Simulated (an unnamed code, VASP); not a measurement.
# MoSe2 in two plane-wave programs, part 2 of 2

Aim: how closely do two programs agree when they are given the same cell, functional and k mesh? The cell is taken from a series of VASP runs on this material, whose earlier steps may have relaxed, scaled or displaced it; both programs get it as it stands.

VASP 6.6.1 and the unnamed code.

So far: Set-up; the unnamed code: band structure, HSE06.

## 3. VASP: band structure, HSE06

Level of this step: HSE06, no spin polarisation; plane waves and PAW (Mo_sv, Se) (VASP).

The same cell, functional, mesh and smearing now go to VASP, with its own data sets and cutoff.

Lines of VASP's logs that name or quote its potential files are left out.

The run reads the wave functions of an earlier VASP run, which isn't shown here.

INCAR

```
SYSTEM = MoSe2
PREC = Accurate
ENCUT = 400
EDIFF = 1E-06
NELM = 100
ISMEAR = 0
SIGMA = 0.05
LREAL = .FALSE.
ALGO = Normal
LHFCALC = .TRUE.
AEXX = 0.25
GGA = PE
HFSCREEN = 0.2
LASPH = .TRUE.
NBANDS = 32
PRECFOCK = Fast
LORBIT = 11
LWAVE = .FALSE.
LCHARG = .FALSE.
KPAR = 2
```

POSCAR

```
MoSe2
1.0
    3.2649915246      0.0000000000      0.0000000000
   -1.6324957624      2.8275656034      0.0000000000
    0.0000000000      0.0000000000     13.7693062551
Mo Se
2 4
Direct
    0.3333333333      0.6666666667      0.2500000000
    0.6666666667      0.3333333333      0.7500000000
    0.3333333333      0.6666666667      0.6292567208
    0.6666666667      0.3333333333      0.1292567208
    0.3333333333      0.6666666667      0.8707432792
    0.6666666667      0.3333333333      0.3707432792
```

KPOINTS

```
Automatic mesh
0
Gamma
5 5 1
0 0 0
```

KPOINTS_OPT

```
Line mode
6
Line-mode
Reciprocal
  0.00000000   0.00000000   0.00000000 GAMMA
  0.50000000   0.00000000   0.00000000 M

  0.50000000   0.00000000   0.00000000 M
  0.33333333   0.33333333   0.00000000 K

  0.33333333   0.33333333   0.00000000 K
  0.00000000   0.00000000   0.00000000 GAMMA

  0.00000000   0.00000000   0.00000000 GAMMA
  0.00000000   0.00000000   0.50000000 A

  0.00000000   0.00000000   0.50000000 A
  0.50000000   0.00000000   0.50000000 L

  0.50000000   0.00000000   0.50000000 L
  0.33333333   0.33333333   0.50000000 H

  0.33333333   0.33333333   0.50000000 H
  0.00000000   0.00000000   0.50000000 A

  0.50000000   0.00000000   0.50000000 L
  0.50000000   0.00000000   0.00000000 M

  0.33333333   0.33333333   0.00000000 K
  0.33333333   0.33333333   0.50000000 H
```

The projector-augmented-wave data sets are Mo_sv and Se (PBE family, release 64).

Launch:

```
$ mpirun -np 4 vasp_std
```

Numbers of over 12 decimals in the logs are rounded to 6 here.

Output:

```text
[banner, memory and clock lines left out]
running    4 mpi-ranks, on    1 nodes
 distrk:  each k-point on    2 cores,    2 groups
 distr:  one band on    1 cores,    2 groups

 POSCAR found type information on POSCAR MoSe
 POSCAR found :  2 types and       6 ions
 LDA part: xc-table for (Slater+PW92), standard interpolation
 found WAVECAR, reading the header
 POSCAR, INCAR and KPOINTS ok, starting setup
 FFT: planning ... GRIDC
 FFT: planning ... GRID_SOFT
 FFT: planning ... GRID
 reading WAVECAR
 the WAVECAR file was read successfully
 initial charge from wavefunction
 entering main loop
       N       E                     dE             d eps       ncg     rms          rms(c)
DAV:   1    -0.482283313457E+02   -0.48228E+02   -0.16499E+00   320   0.752E+00    0.379E+00
DAV:   2    -0.481777938032E+02    0.50538E-01   -0.22467E-01   328   0.334E+00    0.225E+00
DAV:   3    -0.481891276444E+02   -0.11334E-01   -0.33362E-02   344   0.777E-01    0.130E+00
DAV:   4    -0.481844205600E+02    0.47071E-02   -0.14070E-02   328   0.721E-01    0.688E-01
DAV:   5    -0.481850074484E+02   -0.58689E-03   -0.27533E-03   392   0.234E-01    0.373E-01
DAV:   6    -0.481847496932E+02    0.25776E-03   -0.10356E-03   360   0.198E-01    0.220E-01
DAV:   7    -0.481847800500E+02   -0.30357E-04   -0.94385E-05   392   0.558E-02    0.116E-01
DAV:   8    -0.481847668681E+02    0.13182E-04   -0.65212E-05   352   0.491E-02    0.598E-02
DAV:   9    -0.481847690758E+02   -0.22078E-05   -0.70768E-06   328   0.148E-02    0.331E-02
DAV:  10    -0.481847695272E+02   -0.45138E-06   -0.34262E-06   272   0.104E-02
   1 F= -.48184770E+02 E0= -.48184770E+02  d E =-.174651E-16
 Start KPOINTS_OPT (optional k-point list driver)
k-point batch [1-5\54]
       N       E                     dE             ncg
DAV:   1    -0.590478276736E+03   -0.37074E+04      376
DAV:   2    -0.298906942954E+04   -0.23986E+04      392
DAV:   3    -0.318283166490E+04   -0.19376E+03      384
DAV:   4    -0.319269240857E+04   -0.98607E+01      400
DAV:   5    -0.319335068954E+04   -0.65828E+00      376
DAV:   6    -0.319340983674E+04   -0.59147E-01      392
DAV:   7    -0.319341523753E+04   -0.54008E-02      352
DAV:   8    -0.319341575344E+04   -0.51592E-03      336
DAV:   9    -0.319341580764E+04   -0.54192E-04      288
DAV:  10    -0.319341581366E+04   -0.60279E-05      264
DAV:  11    -0.319341581437E+04   -0.71050E-06      232
[...]
k-point batch [51-54\54]
       N       E                     dE             ncg
DAV:   1     0.122814501162E+04   -0.80819E+04      296
DAV:   2    -0.584799839989E+03   -0.18129E+04      296
DAV:   3    -0.737189193059E+03   -0.15239E+03      312
DAV:   4    -0.745144084605E+03   -0.79549E+01      288
DAV:   5    -0.745448283547E+03   -0.30420E+00      288
DAV:   6    -0.745468588586E+03   -0.20305E-01      288
DAV:   7    -0.745470238438E+03   -0.16499E-02      264
DAV:   8    -0.745470386286E+03   -0.14785E-03      256
DAV:   9    -0.745470399548E+03   -0.13262E-04      184
DAV:  10    -0.745470400736E+03   -0.11886E-05      192
DAV:  11    -0.745470400854E+03   -0.11801E-06      160
```

OUTCAR, selected parts (step 3):

```text
ion  position               nearest neighbor table
   1  0.333  0.667  0.250-   4 2.51   6 2.51   4 2.51   6 2.51   4 2.51   6 2.51
   2  0.667  0.333  0.750-   3 2.51   5 2.51   3 2.51   5 2.51   3 2.51   5 2.51
   3  0.333  0.667  0.629-   2 2.51   2 2.51   2 2.51
   4  0.667  0.333  0.129-   1 2.51   1 2.51   1 2.51
   5  0.333  0.667  0.871-   2 2.51   2 2.51   2 2.51
   6  0.667  0.333  0.371-   1 2.51   1 2.51   1 2.51

  LATTYP: Found a hexagonal cell.
 ALAT       =     3.2649915246
 C/A-ratio  =     4.2172563547

 Subroutine GETGRP returns: Found 24 space group operations
 (whereof 12 operations were pure point group operations)

The static configuration has the point symmetry D_3d.
 The point group associated with its full space group is D_6h.

 Found      5 irreducible k-points:

   k-points           NKPTS =      5   k-points in BZ     NKDIM =     25   number of bands    NBANDS=     32

   dimension x,y,z NGX =    24 NGY =   24 NGZ =   90
   dimension x,y,z NGXF=    48 NGYF=   48 NGZF=  180

   ENCUT  =  400.0 eV  29.40 Ry    5.42 a.u.   5.32  5.32 22.45*2*pi/ulx,y,z

   NELECT =      52.0000    total number of electrons

 k-points in reciprocal lattice and weights: Automatic mesh
   0.00000000  0.00000000  0.00000000       0.040
   0.20000000  0.00000000  0.00000000       0.240
   0.40000000  0.00000000  0.00000000       0.240
   0.20000000  0.20000000  0.00000000       0.240
   0.40000000  0.20000000  0.00000000       0.240

  exchange ACFDT corr.  =         0.00000000  see jH, gK, PRB 81, 115126

 average (electrostatic) potential at core
       1 -70.8432       2 -70.8431       3 -48.9786       4 -48.9786       5 -48.9786
       6 -48.9786

 E-fermi :   5.4977

 k-point     1 :       0.0000    0.0000    0.0000
  band No.  band energies     occupation
    ...
     22       3.8493      2.00000
     23       3.8493      2.00000
     24       3.8607      2.00000
     25       4.2985      2.00000
     26       5.2157      2.00000
     27       8.7734      0.00000
     28       8.7734      0.00000
     29       8.8047      0.00000
     30       8.8047      0.00000
     31       9.0145      0.00000
    ...

 k-point     2 :       0.2000    0.0000    0.0000
  band No.  band energies     occupation
    ...
     22       3.2094      2.00000
     23       3.4864      2.00000
     24       4.1178      2.00000
     25       4.2082      2.00000
     26       4.4925      2.00000
     27       7.4510      0.00000
     28       8.0662      0.00000
     29       8.1264      0.00000
     30       8.2445      0.00000
     31       8.3739      0.00000
    ...

 k-point     3 :       0.4000    0.0000    0.0000
  band No.  band energies     occupation
    ...
     22       3.0534      2.00000
     23       3.8973      2.00000
     24       4.0686      2.00000
     25       4.1530      2.00000
     26       4.2415      2.00000
     27       7.7057      0.00000
     28       7.7489      0.00000
     29       7.7599      0.00000
     30       8.1726      0.00000
     31       8.9599      0.00000
    ...

  energy-cutoff  :      400.00
  volume of cell :      127.12
      direct lattice vectors                 reciprocal lattice vectors
     3.264991525  0.000000000  0.000000000     0.306279509  0.176830557  0.000000000
    -1.632495762  2.827565603  0.000000000     0.000000000  0.353661114  0.000000000
     0.000000000  0.000000000 13.769306255     0.000000000  0.000000000  0.072625300

 POSITION                                       TOTAL-FORCE (eV/Angst)
 -----------------------------------------------------------------------------------
     -0.00000      1.88504      3.44233        -0.000000      0.000000     -0.000000
      1.63250      0.94252     10.32698         0.000000     -0.000000     -0.000000
     -0.00000      1.88504      8.66443        -0.000000     -0.000000      0.152093
      1.63250      0.94252      1.77978        -0.000000     -0.000000      0.152093
     -0.00000      1.88504     11.98953         0.000000      0.000000     -0.152093
      1.63250      0.94252      5.10488        -0.000000      0.000000     -0.152093
 -----------------------------------------------------------------------------------
    total drift:                                0.000004      0.000003      0.000011

  FREE ENERGIE OF THE ION-ELECTRON SYSTEM (eV)
  ---------------------------------------------------
  free  energy   TOTEN  =       -48.1847695272 eV

  energy  without entropy=      -48.1847695272  energy(sigma->0) =      -48.18476953

 total charge
# of ion       s       p       d       tot
------------------------------------------
    1        2.277   6.204   3.917  12.398
    2        2.277   6.204   3.917  12.398
    3        1.491   2.377   0.068   3.936
    4        1.491   2.377   0.068   3.936
    5        1.491   2.377   0.068   3.936
    6        1.491   2.377   0.068   3.936
--------------------------------------------------
tot         10.519  21.916   8.106  40.541

[... 2 further parts left out ...]
```

This run has no spin polarisation, so a moment on Mo, if there is one, isn't seen. Spin-orbit coupling is off here; it would split degenerate levels.

## 4. Differences

Known differences besides the potentials themselves: exact exchange at q = 0 is treated differently, which shows on coarse meshes; VASP keeps PBE cores, the unnamed code makes them for the functional; the data sets hold 92 valence electrons in the unnamed code (default PAW (the set named soft_2) files) and 52 in VASP; the cutoff is 420 eV in the unnamed code and 400 eV in VASP; VASP takes a coarser grid for exact exchange (PRECFOCK = Fast). Total energies have different zeros and are not compared.

Compared:

```tsv
quantity	unnamed code	VASP	difference
gap over the path points (eV)	1.756	1.756	0.000
```

Forces (eV/Å; atoms numbered as in POSCAR):

```tsv
atom	unnamed code x, y, z	VASP x, y, z
Mo1	0.000, 0.000, 0.000	0.000, 0.000, 0.000
Mo2	0.000, 0.000, 0.000	0.000, 0.000, 0.000
Se3	0.000, 0.000, 0.154	0.000, 0.000, 0.152
Se4	0.000, 0.000, 0.154	0.000, 0.000, 0.152
Se5	0.000, 0.000, -0.154	0.000, 0.000, -0.152
Se6	0.000, 0.000, -0.154	0.000, 0.000, -0.152
```

Levels at points of the path, from each program's valence-band top (eV; 4 filled, then empty):

```tsv
k (reciprocal lattice)	unnamed code	VASP
0.000 0.000 0.000	-1.36 -1.35 -0.92 0.00 3.57 3.57 3.60	-1.37 -1.35 -0.92 0.00 3.56 3.56 3.60
0.400 0.000 0.000	-1.32 -1.15 -1.05 -0.96 2.50 2.54 2.55	-1.32 -1.15 -1.06 -0.97 2.49 2.53 2.54
0.400 0.200 0.000	-2.56 -2.31 -0.41 -0.29 2.25 2.35 3.22	-2.56 -2.31 -0.41 -0.29 2.25 2.34 3.23
0.200 0.200 0.000	-1.62 -1.58 -0.91 -0.86 1.76 2.52 2.83	-1.63 -1.58 -0.91 -0.87 1.76 2.52 2.83
0.000 0.000 0.100	-1.36 -1.36 -0.83 -0.01 3.57 3.57 3.60	-1.37 -1.37 -0.83 -0.01 3.56 3.58 3.59
0.000 0.000 0.500	-1.37 -1.37 -0.26 -0.26 3.58 3.58 3.58	-1.38 -1.38 -0.26 -0.25 3.57 3.57 3.60
0.400 0.000 0.500	-1.22 -1.22 -1.01 -1.01 2.52 2.52 2.72	-1.22 -1.22 -1.02 -1.02 2.52 2.52 2.72
0.400 0.200 0.500	-2.46 -2.46 -0.35 -0.35 2.30 2.30 3.35	-2.46 -2.46 -0.35 -0.35 2.30 2.30 3.35
0.200 0.200 0.500	-1.62 -1.62 -0.89 -0.89 2.07 2.07 2.87	-1.62 -1.62 -0.89 -0.89 2.07 2.07 2.87
0.500 0.000 0.400	-1.02 -1.02 -0.87 -0.84 2.52 2.53 2.95	-1.02 -1.02 -0.88 -0.85 2.51 2.52 2.95
```

The forces differ by 0.8 meV/Å r.m.s., which is 1.1 % of the r.m.s. force of 0.07 eV/Å (both taken over all components). Among the levels compared at these points, filled levels agree within 12 meV and empty ones within 20 meV.

## 5. Outcome

| Quantity | Value |
| --- | --- |
| difference in gap over the path points (band structure, HSE06) | -2.0e-4 eV |

What this shows: The difference in gap over the path points is -2.0e-4 eV (band structure, HSE06), within the 0.08 eV picked in this series as the mark of a large difference. Such differences can come from data sets, numerical settings and the points named under the comparisons, not from the functional's error against experiment.

[Lines on the potential files, build, host, timing and source positions are cut from VASP's logs without a mark.]

[Logs are printed without paths, hosts, clocks, repeated set-up lines and the standing remarks that a program may print on its own settings, such as how far it seeks lower states.]

[Hosts, paths, dates, database ids (printed as entryN), source tags and the programs' standing remarks are cut or masked in the printed files.]
